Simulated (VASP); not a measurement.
# LiGa (Fd-3m) in VASP: relaxation of the atoms with r2SCAN

Aim: the relaxation of the atoms of LiGa with r2SCAN.

All numbers are computed with VASP 6.6.1; they aren't measurements. Logs are shortened: lines on timing, memory, paths and dates and some standing lists are left out, and cuts for length are marked.

## Step 1: The cell of the first run

Symmetry: Fd-3m, No. 227, cubic system. The conventional cell has a = 6.293 Å, b = 6.293 Å, c = 6.293 Å, α = 90.00°, β = 90.00°, γ = 90.00°. Within 3.6 Å of Li (site symmetry -43m) lie 4 Li at 2.72 Å and 10 Ga at 2.72 to 3.15 Å. Within 3.6 Å of Ga (site symmetry -43m) lie 10 Li at 2.72 to 3.15 Å and 4 Ga at 2.72 Å.

## Step 2: Relaxation of the atoms, r2SCAN

Contents of POSCAR:

```
LiGa
1.0
    0.0000000000      3.1463249400      3.1463249400
    3.1463249400      0.0000000000      3.1463249400
    3.1463249400      3.1463249400      0.0000000000
Li Ga
2 2
Direct
    0.5000000000      0.5000000000      0.5000000000
    0.7500000000      0.7500000000      0.7500000000
    0.0000000000      0.0000000000      0.0000000000
    0.2500000000      0.2500000000      0.2500000000
```

Contents of INCAR.step1:

```
PREC = Accurate
ENCUT = 520
ISMEAR = -1
SIGMA = 0.1
LREAL = F
LASPH = T
NELM = 100
GGA = PE
ALGO = Normal
EDIFF = 1E-4
LWAVE = T
LCHARG = F
```

Contents of INCAR.step2:

```
PREC = Accurate
ENCUT = 520
EDIFF = 1E-7
ISMEAR = -1
SIGMA = 0.1
LREAL = F
LASPH = T
NELM = 100
ALGO = Normal
ISIF = 2
LWAVE = F
LCHARG = F
METAGGA = R2SCAN
LMIXTAU = T
IBRION = 2
NSW = 50
EDIFFG = -0.01
ISTART = 1
```

Contents of KPOINTS:

```
regular mesh
0
Gamma
  9 9 9
```

Potentials or basis: VASP PAW PBE potentials, release 64 (Li_sv, Ga_d).

Command:

```console
$ cat potpaw_PBE.64/Li_sv/POTCAR potpaw_PBE.64/Ga_d/POTCAR > POTCAR
$ cp INCAR.step1 INCAR
$ mpirun -np 1 vasp_std > vasp.out
$ cp INCAR.step2 INCAR
$ mpirun -np 1 vasp_std > vasp.out
```

OUTCAR:

```text
PREC = Accurate
   ENCUT = 520
   EDIFF = 1E-7
   ISMEAR = -1
   LREAL = F
   LASPH = T
   NELM = 100
   ISIF = 2
   METAGGA = R2SCAN
   IBRION = 2
   NSW = 50
   EDIFFG = -0.01
   ISTART = 1

 ion  position               nearest neighbor table
   1  0.500  0.500  0.500-   4 2.72   4 2.72   4 2.72   4 2.72
   2  0.750  0.750  0.750-   3 2.72   3 2.72   3 2.72   3 2.72
   3  0.000  0.000  0.000-   2 2.72   4 2.72   2 2.72   2 2.72   2 2.72   4 2.72   4 2.72   4 2.72

   4  0.250  0.250  0.250-   1 2.72   3 2.72   3 2.72   3 2.72   3 2.72   1 2.72   1 2.72   1 2.72

  LATTYP: Found a face centered cubic cell.
 ALAT       =     6.2926498800

  Lattice vectors:

 A1 = (   0.0000000000,   3.1463249400,   3.1463249400)
 A2 = (   3.1463249400,   0.0000000000,   3.1463249400)
 A3 = (   3.1463249400,   3.1463249400,   0.0000000000)

Analysis of symmetry for initial positions (statically):
=====================================================================
 Subroutine PRICEL returns:
 Original cell was already a primitive cell.

 Routine SETGRP: Setting up the symmetry group for a
 face centered cubic supercell.

 Subroutine GETGRP returns: Found 48 space group operations
 (whereof 24 operations were pure point group operations)
 out of a pool of 48 trial point group operations.

The static configuration has the point symmetry T_d .
 The point group associated with its full space group is O_h .

Analysis of symmetry for dynamics (positions and initial velocities):
=====================================================================
 Subroutine PRICEL returns:
 Original cell was already a primitive cell.

 Routine SETGRP: Setting up the symmetry group for a
 face centered cubic supercell.

 Subroutine GETGRP returns: Found 48 space group operations
 (whereof 24 operations were pure point group operations)
 out of a pool of 48 trial point group operations.

The dynamic configuration has the point symmetry T_d .
 The point group associated with its full space group is O_h .

 Subroutine INISYM returns: Found 48 space group operations
 (whereof 24 operations are pure point group operations),
 and found     1 'primitive' translations

----------------------------------------------------------------------------------------

                                     Primitive cell

  volume of cell :      62.2932

  direct lattice vectors                    reciprocal lattice vectors
     0.000000000  3.146324940  3.146324940    -0.158915563  0.158915563  0.158915563
     3.146324940  0.000000000  3.146324940     0.158915563 -0.158915563  0.158915563
     3.146324940  3.146324940  0.000000000     0.158915563  0.158915563 -0.158915563

  length of vectors
     4.449575402  4.449575402  4.449575402     0.275249830  0.275249830  0.275249830

  position of ions in fractional coordinates (direct lattice)
     0.500000000  0.500000000  0.500000000
     0.750000000  0.750000000  0.750000000
     0.000000000  0.000000000  0.000000000
     0.250000000  0.250000000  0.250000000

  ion indices of the primitive-cell ions
   primitive index   ion index
                 1           1
                 2           2
                 3           3
                 4           4

----------------------------------------------------------------------------------------

 KPOINTS: regular mesh

Automatic generation of k-mesh.
 Grid dimensions read from file:
 generate k-points for:    9    9    9

 Generating k-lattice:

  Cartesian coordinates                     Fractional coordinates (reciprocal lattice)
    -0.017657285  0.017657285  0.017657285     0.111111111  0.000000000  0.000000000
     0.017657285 -0.017657285  0.017657285     0.000000000  0.111111111  0.000000000
     0.017657285  0.017657285 -0.017657285     0.000000000  0.000000000  0.111111111

  Length of vectors
     0.030583314  0.030583314  0.030583314

  Shift w.r.t. Gamma in fractional coordinates (k-lattice)
     0.000000000  0.000000000  0.000000000

 Subroutine IBZKPT returns following result:
 ===========================================

 Found     35 irreducible k-points:

 Following reciprocal coordinates:
            Coordinates               Weight
  0.000000  0.000000  0.000000      1.000000
  0.111111  0.000000  0.000000      8.000000
  0.222222  0.000000  0.000000      8.000000
  0.333333  0.000000  0.000000      8.000000
  0.444444  0.000000  0.000000      8.000000
  0.111111  0.111111  0.000000      6.000000
[... 16 lines left out ...]
 -0.333333  0.333333  0.000000     12.000000
  0.444444  0.444444  0.000000      6.000000
 [... further k-points ...]
   k-points           NKPTS =     35   k-points in BZ     NKDIM =     35   number of bands    NBANDS=     20
   number of dos      NEDOS =    301   number of ions     NIONS =      4
   total plane-waves  NPLWV =  46656
   dimension x,y,z NGX =    36 NGY =   36 NGZ =   36
   dimension x,y,z NGXF=    72 NGYF=   72 NGZF=   72
   ions per type =               2   2
   NGX,Y,Z   is equivalent  to a cutoff of  13.45, 13.45, 13.45 a.u.
   NGXF,Y,Z  is equivalent  to a cutoff of  26.90, 26.90, 26.90 a.u.
 SYSTEM =  unknown system
   PREC   = accura    normal or accurate (medium, high low for compatibility)
   ISTART =      1    job   : 0-new  1-cont  2-samecut
   ICHARG =      0    charge: 1-file 2-atom 10-const
   ISPIN  =      1    spin polarized calculation?
   LNONCOLLINEAR =      F non collinear calculations
   LSORBIT =      F    spin-orbit coupling
   LASPH  =      T    aspherical Exc in radial PAW
   ENCUT  =  520.0 eV  38.22 Ry    6.18 a.u.   8.27  8.27  8.27*2*pi/ulx,y,z
   NELM   =    100;   NELMIN=  2; NELMDL=  0     # of ELM steps
   EDIFF  = 0.1E-06   stopping-criterion for ELM
   LREAL  =      F    real-space projection
   EDIFFG = -.1E-01   stopping-criterion for IOM
   NSW    =     50    number of steps for IOM
   IBRION =      2    ionic relax: 0-MD 1-quasi-New 2-CG
   NFREE  =      1    steps in history (QN), initial steepest desc. (CG)
   ISIF   =      2    stress and relaxation
   ISYM   =      2    0-nonsym 1-usesym 2-fastsym
   POTIM  = 0.5000    time-step for ionic-motion
   TEBEG  =    0.0;   TEEND  =   0.0 temperature during run
   PSTRESS=    0.0 pullay stress
   NELECT =      32.0000    total number of electrons
   NUPDOWN=      -1.0000    fix difference up-down
   EMIN   =  10.00;   EMAX   =-10.00  energy-range for DOS
   EFERMI =   0.00;   METHOD = LEGACY
   ISMEAR =    -1;   SIGMA  =   0.10  broadening in eV -4-tet -1-fermi 0-gaus
   EFERMI_NEDOS =   21; number of points for ismear=-14 and -15
   IALGO  =     38    algorithm
   IMIX   =      4    mixing-type and parameters
     AMIX     =   0.40;   BMIX     =  1.00
     AMIX_MAG =   1.60;   BMIX_MAG =  1.00
  volume/ion in A,a.u.               =      15.57       105.09
  Fermi-wavevector in a.u.,A,eV,Ry     =   1.311126  2.477670 23.389131  1.719053
  Thomas-Fermi vector in A             =   2.441609
   LORBIT       =      0    0 simple, 1 ext, 2 COOP (PROOUT), +10 PAW based schemes
   METAGGA = R2SCAN    functional components
   LHFCALC =     F    Hartree Fock is set to
   AEXX    =    0.0000 exact exchange contribution
   IVDW    =     0    specifies the selected vdW correction
   LEPSILON=     F    determine dielectric tensor
   LRPA    =     F    only Hartree local field effects (RPA)
 conjugate gradient relaxation of ions
 non-spin polarized calculation
  energy-cutoff  :      520.00
  volume of cell :       62.29
 maximum number of plane-waves:      1695
 NGX is ok and might be reduce to    36
   NGX = 17   NGY = 17   NGZ = 17

 number of electron      32.0000010 magnetization

 Free energy of the ion-electron system (eV)
  ---------------------------------------------------
  ext. energy  EPLUGINS =         0.00000000
  ---------------------------------------------------
  free energy    TOTEN  =       -29.14652614 eV

  energy without entropy =      -29.12913518  energy(sigma->0) =      -29.13783066

 E-fermi :   5.1062     XC(G=0): -10.7353

 val. band max:        5.0721945455   @ k =   0.4444   0.0000   0.0000
 cond. band min:       5.2054620887   @ k =   0.4444   0.4444   0.0000
 fundamental gap:      0.1332675432
 Fermi energy:         5.1062293912

 k-point     1 :       0.0000    0.0000    0.0000
  band No.  band energies     occupation
      1     -44.1843      2.00000
      2     -44.1442      2.00000
      3     -10.9461      2.00000
      4     -10.9461      2.00000
      5     -10.9461      2.00000
      6     -10.9267      2.00000
[... 12 lines left out ...]
     19       6.1136      0.00008
     20       6.1138      0.00008

 k-point     2 :       0.1111    0.0000    0.0000
  band No.  band energies     occupation
      1     -44.1833      2.00000
      2     -44.1452      2.00000
      3     -10.9564      2.00000
      4     -10.9563      2.00000
      5     -10.9444      2.00000
      6     -10.9132      2.00000
[... 12 lines left out ...]
     19       6.7426      0.00000
     20       7.9853      0.00000

 k-point     3 :       0.2222    0.0000    0.0000
  band No.  band energies     occupation
      1     -44.1807      2.00000
      2     -44.1475      2.00000
      3     -10.9659      2.00000
      4     -10.9659      2.00000
      5     -10.9406      2.00000
      6     -10.8968      2.00000
[... 12 lines left out ...]
     19       7.0485      0.00000
     20       9.2693      0.00000

 k-point     4 :       0.3333    0.0000    0.0000
  band No.  band energies     occupation
      1     -44.1773      2.00000
      2     -44.1509      2.00000
      3     -10.9688      2.00000
      4     -10.9688      2.00000
      5     -10.9369      2.00000
      6     -10.8890      2.00000
[... 429 lines left out ...]
 k-point    23 :      -0.3333    0.3333    0.0000
  band No.  band energies     occupation
      1     -44.1690      2.00000
      2     -44.1590      2.00000
      3     -10.9975      2.00000
      4     -10.9802      2.00000
      5     -10.9108      2.00000
      6     -10.8316      2.00000
[... 12 lines left out ...]
     19       9.6475      0.00000
     20      10.2438      0.00000

 k-point    24 :       0.4444    0.4444    0.0000
  band No.  band energies     occupation
      1     -44.1675      2.00000
      2     -44.1605      2.00000
      3     -10.9727      2.00000
      4     -10.9727      2.00000
      5     -10.9376      2.00000
      6     -10.8984      2.00000
[... 12 lines left out ...]
     19      12.1743      0.00000
     20      12.1744      0.00000

 [... further k-points ...]
[... 5 lines left out ...]
  --------------------------------------------------------------------------------------
  -------------------------------------------------------------------------------------
  Total       -1.0184705     -1.0184705     -1.0184705     -0.0000000     -0.0000000     -0.0000000
  in kB      -26.1949957    -26.1949957    -26.1949957     -0.0000000     -0.0000000     -0.0000000
  external PRESSURE =     -26.1949957 kB  Pullay stress =       0.0000000 kB

 VOLUME and BASIS-vectors are now :
 -----------------------------------------------------------------------------
  energy-cutoff  :      520.00
  volume of cell :       62.29
      direct lattice vectors                 reciprocal lattice vectors
     0.000000000  3.146324940  3.146324940    -0.158915563  0.158915563  0.158915563
     3.146324940  0.000000000  3.146324940     0.158915563 -0.158915563  0.158915563
     3.146324940  3.146324940  0.000000000     0.158915563  0.158915563 -0.158915563

 POSITION                                       TOTAL-FORCE (eV/Angst)
 -----------------------------------------------------------------------------------
      3.14632      3.14632      3.14632         0.000000      0.000000      0.000000
      4.71949      4.71949      4.71949         0.000000      0.000000      0.000000
      0.00000      0.00000      0.00000        -0.000000      0.000000      0.000000
      1.57316      1.57316      1.57316         0.000000     -0.000000     -0.000000
 -----------------------------------------------------------------------------------
    total drift:                                0.000000      0.000000      0.000000

  FREE ENERGIE OF THE ION-ELECTRON SYSTEM (eV)
  ---------------------------------------------------
  free  energy   TOTEN  =       -29.1465261398 eV

  energy  without entropy=      -29.1291351808  energy(sigma->0) =      -29.13783066

 reached required accuracy - stopping structural energy minimisation
```

It took 5.2 min on 1 thread of Intel Xeon 8481C, shared host; peak memory 0.23 GiB.

What came out:

- Free energy: -29.1465 eV
- Band gap on the k mesh: zero (bands 16 and 17 overlap by 0.45 eV)

Final structure:
```
Li Ga
1.0
     0.00000    3.14632    3.14632
     3.14632    0.00000    3.14632
     3.14632    3.14632    0.00000
Li Ga
2 2
Direct
  0.50000 0.50000 0.50000
  0.75000 0.75000 0.75000
  0.00000 0.00000 0.00000
  0.25000 0.25000 0.25000
```

Levels at points of the mesh, in eV from the Fermi level:
| k point | band 14 | band 15 | band 16 | band 17 | band 18 | band 19 |
| --- | --- | --- | --- | --- | --- | --- |
| (0.00, 0.00, 0.00) | 0.41 | 0.41 | 0.41 | 0.50 | 1.01 | 1.01 |

Caveat: the cutoff is under 1.25 times the usual one of these potentials, so pressure, stress and relaxed cells hold a basis-set (Pulay) error; the relaxation stopped at its first step, so nothing moved; the PAW data sets were made with another functional, which shifts forces and pressure a little.

The gap in the log of VASP goes by the Fermi energy; the results here count the filled bands.